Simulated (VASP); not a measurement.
# PmHf (P-6m2) in VASP: reference runs

Reference runs on PmHf: the cell as given and a disturbed copy.

All numbers are computed with VASP 6.6.1; they aren't measurements. Logs are shortened: lines on timing, memory, paths and dates and some standing lists are left out, and cuts for length are marked.

## 1. Starting point

The structure is hexagonal, space group P-6m2 (No. 187). Conventional cell: a = 3.375 Å, b = 3.375 Å, c = 5.553 Å, α = 90.00°, β = 90.00°, γ = 120.00°. Hf (site symmetry -6m2) has 6 Hf at 3.37 Å and 6 Pm at 3.39 Å as nearest neighbours. Pm (site symmetry -6m2) is surrounded by 6 Pm at 3.37 Å and 6 Hf at 3.39 Å.

The cell comes from a database or a generator and needn't be the stable form of this composition.

## 2. Single point, PBE, collinear spin, ferromagnetic start

INCAR reads:

```
SYSTEM = PmHf
PREC     = Accurate       ! precision mode
ENCUT    = 520            ! plane-wave cutoff, eV
EDIFF    = 1E-7           ! SCF threshold, eV
ISMEAR   = -1             ! smearing method
SIGMA    = 0.05           ! smearing width, eV
LREAL    = .False.        ! projectors in reciprocal space
LASPH    = .True.         ! aspherical terms in the spheres
NELM     = 150            ! most SCF steps
ALGO     = Normal         ! electronic algorithm
ISIF     = 2              ! what is computed and relaxed
LWAVE    = .False.        ! write WAVECAR
LCHARG   = .False.        ! write CHGCAR
ISPIN    = 2              ! spin polarisation
MAGMOM   = 0 4            ! initial moments
LORBIT   = 11             ! projections on sites
LMAXMIX  = 6              ! l up to which the mixer works
GGA      = PE             ! functional
NBANDS   = 24             ! bands
```

KPOINTS reads:

```
regular mesh
0
Gamma
  9 9 5
  0 0 0
```

POSCAR reads:

```
PmHf
1.0
    3.3746633477      0.0000000000      0.0000000000
   -1.6873316738      2.9225441883      0.0000000000
    0.0000000000      0.0000000000      5.5527590000
Hf Pm
1 1
Direct
    0.3333333333      0.6666666667      0.5000000000
    0.0000000000      0.0000000000      0.0000000000
```

Potentials or basis: VASP PAW PBE potentials, release 64 (Hf_pv, Pm).

Run with:

```
> cat potpaw_PBE.64/Hf_pv/POTCAR potpaw_PBE.64/Pm/POTCAR > POTCAR
> mpirun -np 1 vasp_std > vasp.out
```

OUTCAR:

```text
SYSTEM = PmHf
   PREC = Accurate
   ENCUT = 520
   EDIFF = 1E-7
   ISMEAR = -1
   LREAL = .False.
   LASPH = .True.
   NELM = 150
   ISIF = 2
   ISPIN = 2
   LORBIT = 11
   GGA = PE

 ion  position               nearest neighbor table
   1  0.333  0.667  0.500-   2 3.39   2 3.39   2 3.39   2 3.39   2 3.39   2 3.39
   2  0.000  0.000  0.000-   1 3.39   1 3.39   1 3.39   1 3.39   1 3.39   1 3.39

  LATTYP: Found a hexagonal cell.
 ALAT       =     3.3746633477
 C/A-ratio  =     1.6454260552

  Lattice vectors:

 A1 = (   3.3746633477,   0.0000000000,   0.0000000000)
 A2 = (  -1.6873316738,   2.9225441883,   0.0000000000)
 A3 = (   0.0000000000,   0.0000000000,   5.5527590000)

Analysis of symmetry for initial positions (statically):
=====================================================================
 Subroutine PRICEL returns:
 Original cell was already a primitive cell.

 Routine SETGRP: Setting up the symmetry group for a
 hexagonal supercell.

 Subroutine GETGRP returns: Found 12 space group operations
 (whereof 12 operations were pure point group operations)
 out of a pool of 24 trial point group operations.

The static configuration has the point symmetry D_3h.

Analysis of symmetry for dynamics (positions and initial velocities):
=====================================================================
 Subroutine PRICEL returns:
 Original cell was already a primitive cell.

 Routine SETGRP: Setting up the symmetry group for a
 hexagonal supercell.

 Subroutine GETGRP returns: Found 12 space group operations
 (whereof 12 operations were pure point group operations)
 out of a pool of 24 trial point group operations.

The dynamic configuration has the point symmetry D_3h.

Analysis of structural, dynamic, and magnetic symmetry:
=====================================================================
 Subroutine PRICEL returns:
 Original cell was already a primitive cell.

 Routine SETGRP: Setting up the symmetry group for a
 hexagonal supercell.

 Subroutine GETGRP returns: Found 12 space group operations
 (whereof 12 operations were pure point group operations)
 out of a pool of 24 trial point group operations.

The overall configuration has the point symmetry D_3h.

 Subroutine INISYM returns: Found 12 space group operations
[... 111 lines left out ...]
   EFERMI =   0.00;   METHOD = LEGACY
   ISMEAR =    -1;   SIGMA  =   0.05  broadening in eV -4-tet -1-fermi 0-gaus
   EFERMI_NEDOS =   21; number of points for ismear=-14 and -15
   IALGO  =     38    algorithm
   IMIX   =      4    mixing-type and parameters
     AMIX     =   0.40;   BMIX     =  1.00
     AMIX_MAG =   1.60;   BMIX_MAG =  1.00
  volume/ion in A,a.u.               =      27.38       184.79
  Fermi-wavevector in a.u.,A,eV,Ry     =   1.260534  2.382065 21.618937  1.588947
  Thomas-Fermi vector in A             =   2.394039
   LORBIT       =     11    0 simple, 1 ext, 2 COOP (PROOUT), +10 PAW based schemes
   GGA     = PE    functional components
   LHFCALC =     F    Hartree Fock is set to
   AEXX    =    0.0000 exact exchange contribution
   IVDW    =     0    specifies the selected vdW correction
   LEPSILON=     F    determine dielectric tensor
   LRPA    =     F    only Hartree local field effects (RPA)
 spin polarized calculation
  energy-cutoff  :      520.00
  volume of cell :       54.76
 maximum number of plane-waves:      1497
 NGX is ok and might be reduce to    28
   NGX = 13   NGY = 13   NGZ = 21

 number of electron      25.0000000 magnetization       5.1204661

 Free energy of the ion-electron system (eV)
  ---------------------------------------------------
  ext. energy  EPLUGINS =         0.00000000
  ---------------------------------------------------
  free energy    TOTEN  =       -17.24578065 eV

  energy without entropy =      -17.19442680  energy(sigma->0) =      -17.22010373

 E-fermi :   5.5701     XC(G=0): -10.6263

 val. band max:        5.5601719289   @ k =   0.3333   0.2222   0.2000
 cond. band min:       5.5722307589   @ k =   0.2222  -0.0000   0.4000
 fundamental gap:      0.0120588300
 Fermi energy:         5.5701339249

 spin component 1

 k-point     1 :       0.0000    0.0000    0.0000
  band No.  band energies     occupation
      1     -32.9066      1.00000
      2     -25.4063      1.00000
      3     -25.1089      1.00000
      4     -25.1089      1.00000
      5     -13.3044      1.00000
      6     -12.5693      1.00000
[... 637 lines left out ...]
     23      10.2097      0.00000
     24      11.2388      0.00000

 [... further k-points ...]

 spin component 2

 k-point     1 :       0.0000    0.0000    0.0000
  band No.  band energies     occupation
      1     -30.7906      1.00000
      2     -25.3737      1.00000
      3     -25.1080      1.00000
      4     -25.1080      1.00000
      5     -11.8042      1.00000
      6     -10.9178      1.00000
[... 637 lines left out ...]
     23      10.7423      0.00000
     24      11.7224      0.00000

 [... further k-points ...]
[... 5 lines left out ...]
  --------------------------------------------------------------------------------------
  -------------------------------------------------------------------------------------
  Total       -1.0099178     -1.0099178     -0.3326754     -0.0000000     -0.0000000      0.0000000
  in kB      -29.5458332    -29.5458332     -9.7326461     -0.0000000     -0.0000000      0.0000000
  external PRESSURE =     -22.9414375 kB  Pullay stress =       0.0000000 kB

 VOLUME and BASIS-vectors are now :
 -----------------------------------------------------------------------------
  energy-cutoff  :      520.00
  volume of cell :       54.76
      direct lattice vectors                 reciprocal lattice vectors
     3.374663348  0.000000000  0.000000000     0.296325854  0.171083812  0.000000000
    -1.687331674  2.922544188  0.000000000     0.000000000  0.342167624  0.000000000
     0.000000000  0.000000000  5.552759000     0.000000000  0.000000000  0.180090654

 POSITION                                       TOTAL-FORCE (eV/Angst)
 -----------------------------------------------------------------------------------
     -0.00000      1.94836      2.77638         0.000000     -0.000000      0.000000
      0.00000      0.00000      0.00000        -0.000000      0.000000      0.000000
 -----------------------------------------------------------------------------------
    total drift:                                0.000000     -0.000000     -0.000000

  FREE ENERGIE OF THE ION-ELECTRON SYSTEM (eV)
  ---------------------------------------------------
  free  energy   TOTEN  =       -17.2457806509 eV

  energy  without entropy=      -17.1944267994  energy(sigma->0) =      -17.22010373

 total charge

# of ion       s       p       d       f       tot
--------------------------------------------------
    1        0.392   6.262   1.420   0.000   8.074
    2        2.052   5.490   0.607   4.328  12.477
--------------------------------------------------
tot          2.445  11.752   2.027   4.328  20.551

 magnetization (x)

# of ion       s       p       d       f       tot
--------------------------------------------------
    1       -0.002   0.040   0.015   0.000   0.053
    2       -0.001   0.032   0.188   4.276   4.495
--------------------------------------------------
tot         -0.003   0.072   0.203   4.276   4.548
```

stdout:

```text
POSCAR found type information on POSCAR HfPm
 POSCAR found :  2 types and       2 ions
 scaLAPACK will be used
 LDA part: xc-table for (Slater+PW92), standard interpolation
 POSCAR, INCAR and KPOINTS ok, starting setup
 FFT: planning ... GRIDC
 FFT: planning ... GRID_SOFT
 FFT: planning ... GRID
 WAVECAR not read
 entering main loop
```

It took 92 s on 1 thread of Intel Xeon 6975P-C (Granite Rapids), shared host; peak memory 0.26 GiB.

Results:

```yaml
Free_energy: -17.2458 eV
Pressure: -2.3 GPa
Band_gap_on_the_k_mesh: none (metal or under the smearing width)
Net_moment: 5.12 μB per cell
Site_moments: Hf +0.05; Pm +4.50 μB
Valence_electrons_inside_the_program's_atomic_spheres: Hf 8.07; Pm 12.48
```

Stress tensor (GPa, compression positive):
```
-2.95  0.00  0.00
 0.00 -2.95  0.00
 0.00  0.00 -0.97
```

Caveat: the magnetic or orbital state may not be the lowest; without U or exact exchange the f levels are misplaced, which can close gaps and shift moments and volumes.

## 3. Single point, PBE, collinear spin, ferromagnetic start (atoms moved at random, drawn with an rms of 0.05 Å)

INCAR reads:

```
  PREC = Accurate
  ENCUT = 520
  EDIFF = 1E-7
  ISMEAR = -1
  SIGMA = 0.05
  LREAL = F
  LASPH = T
  NELM = 120
  ALGO = Normal
  ISIF = 2
  LWAVE = F
  LCHARG = F
  ISPIN = 2
  MAGMOM = 0 4
  LORBIT = 11
  LMAXMIX = 6
  GGA = PE
  NBANDS = 24
```

KPOINTS reads:

```
regular mesh
0
Gamma
  9 9 5
```

POSCAR reads:

```
PmHf
1.0
    3.3746633477      0.0000000000      0.0000000000
   -1.6873316738      2.9225441883      0.0000000000
    0.0000000000      0.0000000000      5.5527590000
Hf Pm
1 1
Direct
    0.3241080000      0.6441050000      0.4990030000
   -0.0311410000     -0.0169130000     -0.0018740000
```

Potentials or basis: VASP PAW PBE potentials, release 64 (Hf_pv, Pm).

Run with:

```
> cat potpaw_PBE.64/Hf_pv/POTCAR potpaw_PBE.64/Pm/POTCAR > POTCAR
> mpirun -np 1 vasp_std > vasp.out
```

OUTCAR:

```text
PREC = Accurate
   ENCUT = 520
   EDIFF = 1E-7
   ISMEAR = -1
   LREAL = F
   LASPH = T
   NELM = 120
   ISIF = 2
   ISPIN = 2
   LORBIT = 11
   GGA = PE

 ion  position               nearest neighbor table
   1  0.324  0.644  0.499-   2 3.35   2 3.36   2 3.38   2 3.39   2 3.43   2 3.44
   2  0.969  0.983  0.998-   1 3.35   1 3.36   1 3.38   1 3.39   1 3.43   1 3.44

  LATTYP: Found a hexagonal cell.
 ALAT       =     3.3746633477
 C/A-ratio  =     1.6454260552

  Lattice vectors:

 A1 = (   3.3746633477,   0.0000000000,   0.0000000000)
 A2 = (  -1.6873316738,   2.9225441883,   0.0000000000)
 A3 = (   0.0000000000,   0.0000000000,   5.5527590000)

Analysis of symmetry for initial positions (statically):
=====================================================================
 Subroutine PRICEL returns:
 Original cell was already a primitive cell.

 Routine SETGRP: Setting up the symmetry group for a
 hexagonal supercell.

 Subroutine GETGRP returns: Found  1 space group operations
 (whereof  1 operations were pure point group operations)
 out of a pool of 24 trial point group operations.

The static configuration has the point symmetry C_1 .

Analysis of symmetry for dynamics (positions and initial velocities):
=====================================================================
 Subroutine PRICEL returns:
 Original cell was already a primitive cell.

 Routine SETGRP: Setting up the symmetry group for a
 hexagonal supercell.

 Subroutine GETGRP returns: Found  1 space group operations
 (whereof  1 operations were pure point group operations)
 out of a pool of 24 trial point group operations.

The dynamic configuration has the point symmetry C_1 .

Analysis of structural, dynamic, and magnetic symmetry:
=====================================================================
 Subroutine PRICEL returns:
[... 145 lines left out ...]
   NGX = 13   NGY = 13   NGZ = 21

 number of electron      25.0000000 magnetization       5.1271142

 Free energy of the ion-electron system (eV)
  ---------------------------------------------------
  ext. energy  EPLUGINS =         0.00000000
  ---------------------------------------------------
  free energy    TOTEN  =       -17.24155167 eV

  energy without entropy =      -17.19011606  energy(sigma->0) =      -17.21583386

 E-fermi :   5.5702     XC(G=0): -10.6260

 val. band max:        5.5642878693   @ k =  -0.2222   0.2222   0.4000
 cond. band min:       5.5704362265   @ k =  -0.3333  -0.4444  -0.2000
 fundamental gap:      0.0061483572
 Fermi energy:         5.5702276958

 spin component 1

 k-point     1 :       0.0000    0.0000    0.0000
  band No.  band energies     occupation
      1     -32.9072      1.00000
      2     -25.4082      1.00000
      3     -25.1112      1.00000
      4     -25.1083      1.00000
      5     -13.3056      1.00000
      6     -12.5701      1.00000
[... 637 lines left out ...]
     23      10.5486      0.00000
     24      11.7144      0.00000

 [... further k-points ...]

 spin component 2

 k-point     1 :       0.0000    0.0000    0.0000
  band No.  band energies     occupation
      1     -30.7902      1.00000
      2     -25.3740      1.00000
      3     -25.1085      1.00000
      4     -25.1074      1.00000
      5     -11.8043      1.00000
      6     -10.9173      1.00000
[... 637 lines left out ...]
     23      11.2486      0.00000
     24      12.3675      0.00000

 [... further k-points ...]
[... 5 lines left out ...]
  --------------------------------------------------------------------------------------
  -------------------------------------------------------------------------------------
  Total       -1.0668908     -1.0162687     -0.3558899      0.1281978     -0.0004146      0.0022575
  in kB      -31.2126180    -29.7316342    -10.4118016      3.7505138     -0.0121290      0.0660454
  external PRESSURE =     -23.7853513 kB  Pullay stress =       0.0000000 kB

 VOLUME and BASIS-vectors are now :
 -----------------------------------------------------------------------------
  energy-cutoff  :      520.00
  volume of cell :       54.76
      direct lattice vectors                 reciprocal lattice vectors
     3.374663348  0.000000000  0.000000000     0.296325854  0.171083812  0.000000000
    -1.687331674  2.922544188  0.000000000     0.000000000  0.342167624  0.000000000
     0.000000000  0.000000000  5.552759000     0.000000000  0.000000000  0.180090654

 POSITION                                       TOTAL-FORCE (eV/Angst)
 -----------------------------------------------------------------------------------
      0.00694      1.88243      2.77084        -0.096022      0.016170     -0.016020
      1.61078      2.87312      5.54235         0.096022     -0.016170      0.016020
 -----------------------------------------------------------------------------------
    total drift:                                0.000044      0.000071      0.000170

  FREE ENERGIE OF THE ION-ELECTRON SYSTEM (eV)
  ---------------------------------------------------
  free  energy   TOTEN  =       -17.2415516668 eV

  energy  without entropy=      -17.1901160608  energy(sigma->0) =      -17.21583386

 total charge

# of ion       s       p       d       f       tot
--------------------------------------------------
    1        0.392   6.262   1.420   0.000   8.074
    2        2.052   5.490   0.607   4.327  12.477
--------------------------------------------------
tot          2.445  11.752   2.028   4.327  20.551

 magnetization (x)

# of ion       s       p       d       f       tot
--------------------------------------------------
    1       -0.002   0.040   0.017   0.000   0.055
    2       -0.001   0.033   0.189   4.276   4.497
--------------------------------------------------
tot         -0.003   0.072   0.206   4.276   4.551
```

It took 9.6 min on 1 thread of Intel Xeon 6975P-C (Granite Rapids), shared host; peak memory 0.56 GiB.

Results:

```
Free energy                                           : -17.2416 eV
Pressure                                              : -2.4 GPa
Largest force                                         : 0.099 eV/Å
Band gap on the k mesh                                : none (metal or under the smearing width)
Net moment                                            : 5.13 μB per cell
Site moments                                          : Hf +0.06; Pm +4.50 μB
Valence electrons inside the program's atomic spheres : Hf 8.07; Pm 12.48
```

Forces on the atoms (eV/Å):
```
Hf  -0.096  0.016 -0.016
Pm   0.096 -0.016  0.016
```

Caveat: the magnetic or orbital state may not be the lowest; without U or exact exchange the f levels are misplaced, which can close gaps and shift moments and volumes. The state reached can hang on the start; a lower one may exist.
